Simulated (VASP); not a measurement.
# SrCd (Pm-3m) in VASP: a series of runs

SrCd is run at these levels: PBEsol; tasks: relaxation of cell and atoms.

Everything below comes from runs of VASP 6.6.1. Logs are shortened: lines on timing, memory, paths and dates and some standing lists are left out, and cuts for length are marked.

### 1 The cell of the first run

Symmetry: Pm-3m, No. 221, cubic system. The conventional cell has a = 4.003 Å, b = 4.003 Å, c = 4.003 Å, α = 90.00°, β = 90.00°, γ = 90.00°. Sr (site symmetry m-3m) has 8 Cd at 3.47 Å and 6 Sr at 4.00 Å within 4.6 Å. Cd (site symmetry m-3m) has 8 Sr at 3.47 Å and 6 Cd at 4.00 Å within 4.6 Å.

### 2 Relaxation of cell and atoms, PBEsol, target pressure -2 GPa, at which the enthalpy is minimised

Input file INCAR:

```
SYSTEM = SrCd
PREC     = Accurate       ! precision mode
ENCUT    = 600            ! plane-wave cutoff, eV
EDIFF    = 1E-6           ! SCF threshold, eV
ISMEAR   = -1             ! smearing method
SIGMA    = 0.02           ! smearing width, eV
LREAL    = .FALSE.        ! projectors in reciprocal space
LASPH    = .TRUE.         ! aspherical terms in the spheres
NELM     = 60             ! most SCF steps
ALGO     = Normal         ! electronic algorithm
ISIF     = 3              ! what is computed and relaxed
LWAVE    = .FALSE.        ! write WAVECAR
LCHARG   = .FALSE.        ! write CHGCAR
GGA      = PS             ! functional
IBRION   = 2              ! ionic algorithm
NSW      = 80             ! ionic steps
EDIFFG   = -0.001         ! ionic threshold
PSTRESS  = -20.0
```

Input file KPOINTS:

```
Automatic mesh
0
Gamma
  6 6 6
  0.5 0.5 0.5
```

Input file POSCAR:

```
SrCd
1.0
    4.0030000000      0.0000000000      0.0000000000
    0.0000000000      4.0030000000      0.0000000000
    0.0000000000      0.0000000000      4.0030000000
Sr Cd
1 1
Direct
    0.5000000000      0.5000000000      0.5000000000
    0.0000000000      0.0000000000      0.0000000000
```

Potentials or basis: VASP PAW PBE potentials, release 64 (Sr_sv, Cd).

On the command line:

```bash
cat potpaw_PBE.64/Sr_sv/POTCAR potpaw_PBE.64/Cd/POTCAR > POTCAR
mpirun -np 1 vasp_std > vasp.out
```

OUTCAR:

```text
SYSTEM = SrCd
   PREC = Accurate
   ENCUT = 600
   EDIFF = 1E-6
   ISMEAR = -1
   LREAL = .FALSE.
   LASPH = .TRUE.
   NELM = 60
   ISIF = 3
   GGA = PS
   IBRION = 2
   NSW = 80
   EDIFFG = -0.001
   PSTRESS = -20.0

 ion  position               nearest neighbor table
   1  0.500  0.500  0.500-   2 3.47   2 3.47   2 3.47   2 3.47   2 3.47   2 3.47   2 3.47   2 3.47

   2  0.000  0.000  0.000-   1 3.47   1 3.47   1 3.47   1 3.47   1 3.47   1 3.47   1 3.47   1 3.47

  LATTYP: Found a simple cubic cell.
 ALAT       =     4.0030000000

  Lattice vectors:

 A1 = (   4.0030000000,   0.0000000000,   0.0000000000)
 A2 = (   0.0000000000,   4.0030000000,   0.0000000000)
 A3 = (   0.0000000000,   0.0000000000,   4.0030000000)

Analysis of symmetry for initial positions (statically):
=====================================================================
 Subroutine PRICEL returns:
 Original cell was already a primitive cell.

 Routine SETGRP: Setting up the symmetry group for a
 simple cubic supercell.

 Subroutine GETGRP returns: Found 48 space group operations
 (whereof 48 operations were pure point group operations)
 out of a pool of 48 trial point group operations.

The static configuration has the point symmetry O_h .

Analysis of symmetry for dynamics (positions and initial velocities):
=====================================================================
 Subroutine PRICEL returns:
 Original cell was already a primitive cell.

 Routine SETGRP: Setting up the symmetry group for a
 simple cubic supercell.

 Subroutine GETGRP returns: Found 48 space group operations
 (whereof 48 operations were pure point group operations)
 out of a pool of 48 trial point group operations.

The dynamic configuration has the point symmetry O_h .

 Subroutine INISYM returns: Found 48 space group operations
 (whereof 48 operations are pure point group operations),
 and found     1 'primitive' translations

----------------------------------------------------------------------------------------

                                     Primitive cell

  volume of cell :      64.1441

  direct lattice vectors                    reciprocal lattice vectors
     4.003000000  0.000000000  0.000000000     0.249812641  0.000000000  0.000000000
     0.000000000  4.003000000  0.000000000     0.000000000  0.249812641  0.000000000
     0.000000000  0.000000000  4.003000000     0.000000000  0.000000000  0.249812641

  length of vectors
     4.003000000  4.003000000  4.003000000     0.249812641  0.249812641  0.249812641

  position of ions in fractional coordinates (direct lattice)
     0.500000000  0.500000000  0.500000000
     0.000000000  0.000000000  0.000000000

  ion indices of the primitive-cell ions
   primitive index   ion index
                 1           1
                 2           2

----------------------------------------------------------------------------------------

 KPOINTS: Automatic mesh

Automatic generation of k-mesh.
 Grid dimensions read from file:
 generate k-points for:    6    6    6

 Generating k-lattice:

  Cartesian coordinates                     Fractional coordinates (reciprocal lattice)
     0.041635440  0.000000000  0.000000000     0.166666667  0.000000000  0.000000000
     0.000000000  0.041635440  0.000000000     0.000000000  0.166666667  0.000000000
     0.000000000  0.000000000  0.041635440     0.000000000  0.000000000  0.166666667

  Length of vectors
     0.041635440  0.041635440  0.041635440

  Shift w.r.t. Gamma in fractional coordinates (k-lattice)
     0.500000000  0.500000000  0.500000000

 Subroutine IBZKPT returns following result:
 ===========================================

 Found     10 irreducible k-points:

 Following reciprocal coordinates:
            Coordinates               Weight
  0.083333  0.083333  0.083333      8.000000
  0.250000  0.083333  0.083333     24.000000
  0.416667  0.083333  0.083333     24.000000
  0.250000  0.250000  0.083333     24.000000
  0.416667  0.250000  0.083333     48.000000
  0.416667  0.416667  0.083333     24.000000
  0.250000  0.250000  0.250000      8.000000
  0.416667  0.250000  0.250000     24.000000
  0.416667  0.416667  0.250000     24.000000
  0.416667  0.416667  0.416667      8.000000
   k-points           NKPTS =     10   k-points in BZ     NKDIM =     10   number of bands    NBANDS=     15
   number of dos      NEDOS =    301   number of ions     NIONS =      2
   total plane-waves  NPLWV =  32768
   dimension x,y,z NGX =    32 NGY =   32 NGZ =   32
   dimension x,y,z NGXF=    64 NGYF=   64 NGZF=   64
   ions per type =               1   1
   NGX,Y,Z   is equivalent  to a cutoff of  13.29, 13.29, 13.29 a.u.
   NGXF,Y,Z  is equivalent  to a cutoff of  26.58, 26.58, 26.58 a.u.
 SYSTEM =  SrCd
   PREC   = accura    normal or accurate (medium, high low for compatibility)
   ISTART =      0    job   : 0-new  1-cont  2-samecut
   ICHARG =      2    charge: 1-file 2-atom 10-const
   ISPIN  =      1    spin polarized calculation?
   LNONCOLLINEAR =      F non collinear calculations
   LSORBIT =      F    spin-orbit coupling
   LASPH  =      T    aspherical Exc in radial PAW
   ENCUT  =  600.0 eV  44.10 Ry    6.64 a.u.   7.99  7.99  7.99*2*pi/ulx,y,z
   NELM   =     60;   NELMIN=  2; NELMDL= -5     # of ELM steps
   EDIFF  = 0.1E-05   stopping-criterion for ELM
   LREAL  =      F    real-space projection
   EDIFFG = -.1E-02   stopping-criterion for IOM
   NSW    =     80    number of steps for IOM
   IBRION =      2    ionic relax: 0-MD 1-quasi-New 2-CG
   NFREE  =      1    steps in history (QN), initial steepest desc. (CG)
   ISIF   =      3    stress and relaxation
   ISYM   =      2    0-nonsym 1-usesym 2-fastsym
   POTIM  = 0.5000    time-step for ionic-motion
   TEBEG  =    0.0;   TEEND  =   0.0 temperature during run
   PSTRESS=  -20.0 pullay stress
   NELECT =      22.0000    total number of electrons
   NUPDOWN=      -1.0000    fix difference up-down
   EMIN   =  10.00;   EMAX   =-10.00  energy-range for DOS
   EFERMI =   0.00;   METHOD = LEGACY
   ISMEAR =    -1;   SIGMA  =   0.02  broadening in eV -4-tet -1-fermi 0-gaus
   EFERMI_NEDOS =   21; number of points for ismear=-14 and -15
   IALGO  =     38    algorithm
   IMIX   =      4    mixing-type and parameters
     AMIX     =   0.40;   BMIX     =  1.00
     AMIX_MAG =   1.60;   BMIX_MAG =  1.00
  volume/ion in A,a.u.               =      32.07       216.43
  Fermi-wavevector in a.u.,A,eV,Ry     =   1.145944  2.165521 17.867009  1.313188
  Thomas-Fermi vector in A             =   2.282631
   LORBIT       =      0    0 simple, 1 ext, 2 COOP (PROOUT), +10 PAW based schemes
   GGA     = PS    functional components
   LHFCALC =     F    Hartree Fock is set to
   AEXX    =    0.0000 exact exchange contribution
   IVDW    =     0    specifies the selected vdW correction
   LEPSILON=     F    determine dielectric tensor
   LRPA    =     F    only Hartree local field effects (RPA)
 conjugate gradient relaxation of ions
 non-spin polarized calculation
  energy-cutoff  :      600.00
  volume of cell :       64.14
 maximum number of plane-waves:      2170
 NGX is ok and might be reduce to    32
   NGX = 15   NGY = 15   NGZ = 15

--------------------------------------- Ionic step        1  -------------------------------------------

 number of electron      22.0000010 magnetization

 Free energy of the ion-electron system (eV)
  ---------------------------------------------------
  ext. energy  EPLUGINS =         0.00000000
  ---------------------------------------------------
  free energy    TOTEN  =        -3.65198620 eV

  energy without entropy =       -3.64634006  energy(sigma->0) =       -3.64916313

------------------------ aborting loop because EDIFF is reached ----------------------------------------

  FORCE on cell =-STRESS in cart. coord.  units (eV):
  Direction    XX          YY          ZZ          XY          YZ          ZX
  --------------------------------------------------------------------------------------
  -------------------------------------------------------------------------------------
  Total       -0.1663731     -0.1663731     -0.1663731     -0.0000000      0.0000000     -0.0000000
  in kB       -4.1556313     -4.1556313     -4.1556313     -0.0000000      0.0000000     -0.0000000
  external PRESSURE =      15.8443687 kB  Pullay stress =     -20.0000000 kB

 VOLUME and BASIS-vectors are now :
 -----------------------------------------------------------------------------
  energy-cutoff  :      600.00
  volume of cell :       64.14
      direct lattice vectors                 reciprocal lattice vectors
     4.003000000  0.000000000  0.000000000     0.249812641  0.000000000  0.000000000
     0.000000000  4.003000000  0.000000000     0.000000000  0.249812641  0.000000000
     0.000000000  0.000000000  4.003000000     0.000000000  0.000000000  0.249812641
[... 84 lines left out ...]
  FREE ENERGIE OF THE ION-ELECTRON SYSTEM (eV)
  ---------------------------------------------------
  free  energy   TOTEN  =        -3.6157112312 eV

  energy  without entropy=       -3.6100819543  energy(sigma->0) =       -3.61289659

  enthalpy is  TOTEN    =        -4.4731407305 eV   P V=       -0.8574294993

--------------------------------------- Ionic step        4  -------------------------------------------

 number of electron      21.9999987 magnetization

 Free energy of the ion-electron system (eV)
  ---------------------------------------------------
  ext. energy  EPLUGINS =         0.00000000
  ---------------------------------------------------
  free energy    TOTEN  =        -3.61713840 eV

  energy without entropy =       -3.61150856  energy(sigma->0) =       -3.61432348

 E-fermi :   1.8479     XC(G=0):  -9.0094

 val. band max:        1.8393864124   @ k =   0.4167   0.4167   0.0833
 cond. band min:       1.9814671570   @ k =   0.2500   0.2500   0.0833
 fundamental gap:      0.1420807446
 Fermi energy:         1.8479043866

 k-point     1 :       0.0833    0.0833    0.0833
  band No.  band energies     occupation
      1     -33.9857      2.00000
      2     -15.9568      2.00000
      3     -15.9536      2.00000
      4     -15.9536      2.00000
      5      -6.6568      2.00000
      6      -6.6568      2.00000
      7      -6.5578      2.00000
      8      -6.5578      2.00000
      9      -6.5532      2.00000
     10      -3.5363      2.00000
     11       3.0738      0.00000
     12       3.0738      0.00000
     13       4.4728      0.00000
     14       5.5296      0.00000
     15       5.5296      0.00000
[... 182 lines left out ...]
 POSITION                                       TOTAL-FORCE (eV/Angst)
 -----------------------------------------------------------------------------------
      2.04656      2.04656      2.04656        -0.000000      0.000000      0.000000
      0.00000      0.00000      0.00000         0.000000      0.000000      0.000000
 -----------------------------------------------------------------------------------
    total drift:                                0.000000      0.000000     -0.000000

  FREE ENERGIE OF THE ION-ELECTRON SYSTEM (eV)
  ---------------------------------------------------
  free  energy   TOTEN  =        -3.6171383953 eV

  energy  without entropy=       -3.6115085597  energy(sigma->0) =       -3.61432348

  enthalpy is  TOTEN    =        -4.4731504625 eV   P V=       -0.8560120672

 reached required accuracy - stopping structural energy minimisation
```

Wall time 24 s (1 thread of Intel Xeon Platinum 8488C (Sapphire Rapids), shared host); peak memory 0.19 GiB.

What came out:

```yaml
Free_energy: -3.6171 eV
Relaxed_volume: 34.29 Å³/atom
Relaxed_cell: a = 4.093 Å, b = 4.093 Å, c = 4.093 Å, α = 90.00°, β = 90.00°, γ = 90.00°
Space_group_after_relaxing_to_0.05_Å: Pm-3m (No. 221)
Energy_change_on_relaxing_the_enthalpy_is_what_falls: +17.4 meV/atom
Ionic_steps: 4
Pressure_after_relaxing: -2.0 GPa
Band_gap_on_the_k_mesh: zero (band 11 reaches 3.07 eV, above the bottom of band 12 at 1.36 eV)
```

Step by step:
```tsv
step	energy change (eV)	largest force (eV/Å)	pressure (GPa)	volume (Å³)
1	0.0000	0.0000	-0.42	64.14
2	0.0189	0.0000	-1.55	67.13
3	0.0363	0.0000	-2.03	68.69
4	0.0348	0.0000	-2.00	68.57
```

Final structure:
```yaml
crystal:
  lattice:
    - [4.09311, 0.00000, 0.00000]
    - [0.00000, 4.09311, 0.00000]
    - [0.00000, 0.00000, 4.09311]
  atoms:
    - { symbol: Sr, position: [0.50000, 0.50000, 0.50000] }
    - { symbol: Cd, position: [0.00000, 0.00000, 0.00000] }
```

Levels at points of the mesh, in eV from the Fermi level:
| k point | band 7 | band 8 | band 9 | band 10 | band 11 | band 12 | band 13 | band 14 | band 15 |
| --- | --- | --- | --- | --- | --- | --- | --- | --- | --- |
| (0.08, 0.08, 0.08) | -8.41 | -8.41 | -8.40 | -5.38 | 1.23 | 1.23 | 2.62 | 3.68 | 3.68 |

Caveat: the cell is relaxed towards a set pressure, so the enthalpy falls and the energy may rise; the PAW data sets were made with another functional, which shifts forces and pressure a little. Zero-point motion and thermal expansion aren't in these numbers.

### 3 Relaxation of cell and atoms, PBEsol

Input file INCAR:

```
SYSTEM = SrCd
  PREC = Accurate
  ENCUT = 600
  EDIFF = 1E-6
  ISMEAR = -1
  SIGMA = 0.02
  LREAL = .False.
  LASPH = .True.
  NELM = 60
  ALGO = Normal
  ISIF = 3
  LWAVE = .False.
  LCHARG = .False.
  GGA = PS
  IBRION = 2
  NSW = 80
  EDIFFG = -0.001
```

KPOINTS is that of step 2.

POSCAR is that of step 2.

Potentials or basis: VASP PAW PBE potentials, release 64 (Sr_sv, Cd).

On the command line:

```bash
cat potpaw_PBE.64/Sr_sv/POTCAR potpaw_PBE.64/Cd/POTCAR > POTCAR
mpirun -np 1 vasp_std > vasp.out
```

Wall time 19 s (1 thread of Intel Xeon Platinum 8488C (Sapphire Rapids), shared host); peak memory 0.18 GiB.

It converged, with:

```
Free energy                            : -3.6532 eV
Relaxed volume                         : 31.61 Å³/atom
Relaxed cell                           : a = 3.984 Å, b = 3.984 Å, c = 3.984 Å, α = 90.00°, β = 90.00°, γ = 90.00°
Space group after relaxing (to 0.05 Å) : Pm-3m (No. 221)
Energy gained by relaxing              : 0.6 meV/atom
Ionic steps                            : 3
Pressure after relaxing                : 0.0 GPa
Band gap on the k mesh                 : zero (band 11 reaches 3.44 eV, above the bottom of band 12 at 1.59 eV)
```

Step by step:
```tsv
step	energy change (eV)	largest force (eV/Å)	pressure (GPa)	volume (Å³)
1	0.0000	0.0000	-0.42	64.14
2	-0.0012	0.0000	-0.08	63.37
3	-0.0012	0.0000	0.00	63.21
```

Final structure:
```
Sr Cd
1.0
     3.98356    0.00000    0.00000
     0.00000    3.98356    0.00000
     0.00000    0.00000    3.98356
Sr Cd
1 1
Direct
  0.50000 0.50000 0.50000
  0.00000 0.00000 0.00000
```

Levels at points of the mesh, in eV from the Fermi level:
```tsv
k point	band 9	band 10	band 11	band 12	band 13	band 14
(0.08, 0.08, 0.08)	-8.50	-5.65	1.20	1.20	2.80	3.87
```

Caveat: the PAW data sets were made with another functional, which shifts forces and pressure a little.

### 4 Relaxation of cell and atoms, PBEsol, target pressure 2 GPa, at which the enthalpy is minimised

Input file INCAR:

```
SYSTEM = SrCd
PREC = Accurate ; ENCUT = 600
EDIFF = 1E-7 ; ISMEAR = -1
SIGMA = 0.02 ; LREAL = .FALSE.
LASPH = .TRUE. ; NELM = 60
ALGO = Normal ; ISIF = 3
LWAVE = .FALSE. ; LCHARG = .FALSE.
GGA = PS ; IBRION = 2
NSW = 80 ; EDIFFG = -0.001
PSTRESS = 20.0
```

KPOINTS is that of step 3.

POSCAR is that of step 3.

On the command line:

```bash
cat potpaw_PBE.64/Sr_sv/POTCAR potpaw_PBE.64/Cd/POTCAR > POTCAR
mpirun -np 1 vasp_std > vasp.out
```

It took 22 s on 1 thread of Intel Xeon Platinum 8488C (Sapphire Rapids), shared host; peak memory 0.19 GiB.

It converged, with:

* Free energy: -3.6318 eV
* Relaxed volume: 29.79 Å³/atom
* Relaxed cell: a = 3.906 Å, b = 3.906 Å, c = 3.906 Å, α = 90.00°, β = 90.00°, γ = 90.00°
* Space group after relaxing (to 0.05 Å): Pm-3m (No. 221)
* Energy change on relaxing (the enthalpy is what falls): +10.1 meV/atom
* Ionic steps: 3
* Pressure after relaxing: 2.0 GPa
* Band gap on the k mesh: zero (band 11 reaches 3.73 eV, above the bottom of band 12 at 1.77 eV)

The path:
| step | energy change (eV) | largest force (eV/Å) | pressure (GPa) | volume (Å³) |
| --- | --- | --- | --- | --- |
| 1 | 0.0000 | 0.0000 | -0.42 | 64.14 |
| 2 | 0.0180 | 0.0000 | 1.88 | 59.76 |
| 3 | 0.0202 | 0.0000 | 2.00 | 59.57 |

Final structure:
```
Sr Cd
1.0
     3.90555    0.00000    0.00000
     0.00000    3.90555    0.00000
     0.00000    0.00000    3.90555
Sr Cd
1 1
Direct
  0.50000 0.50000 0.50000
  0.00000 0.00000 0.00000
```

Levels at points of the mesh, in eV from the Fermi level:
```csv
k point,band 9,band 10,band 11,band 12,band 13,band 14
"(0.08, 0.08, 0.08)",-8.58,-5.85,1.17,1.17,2.93,4.00
```

Caveat: the cell is relaxed towards a set pressure, so the enthalpy falls and the energy may rise; the PAW data sets were made with another functional, which shifts forces and pressure a little.

(Continued in part 2 of 2.)
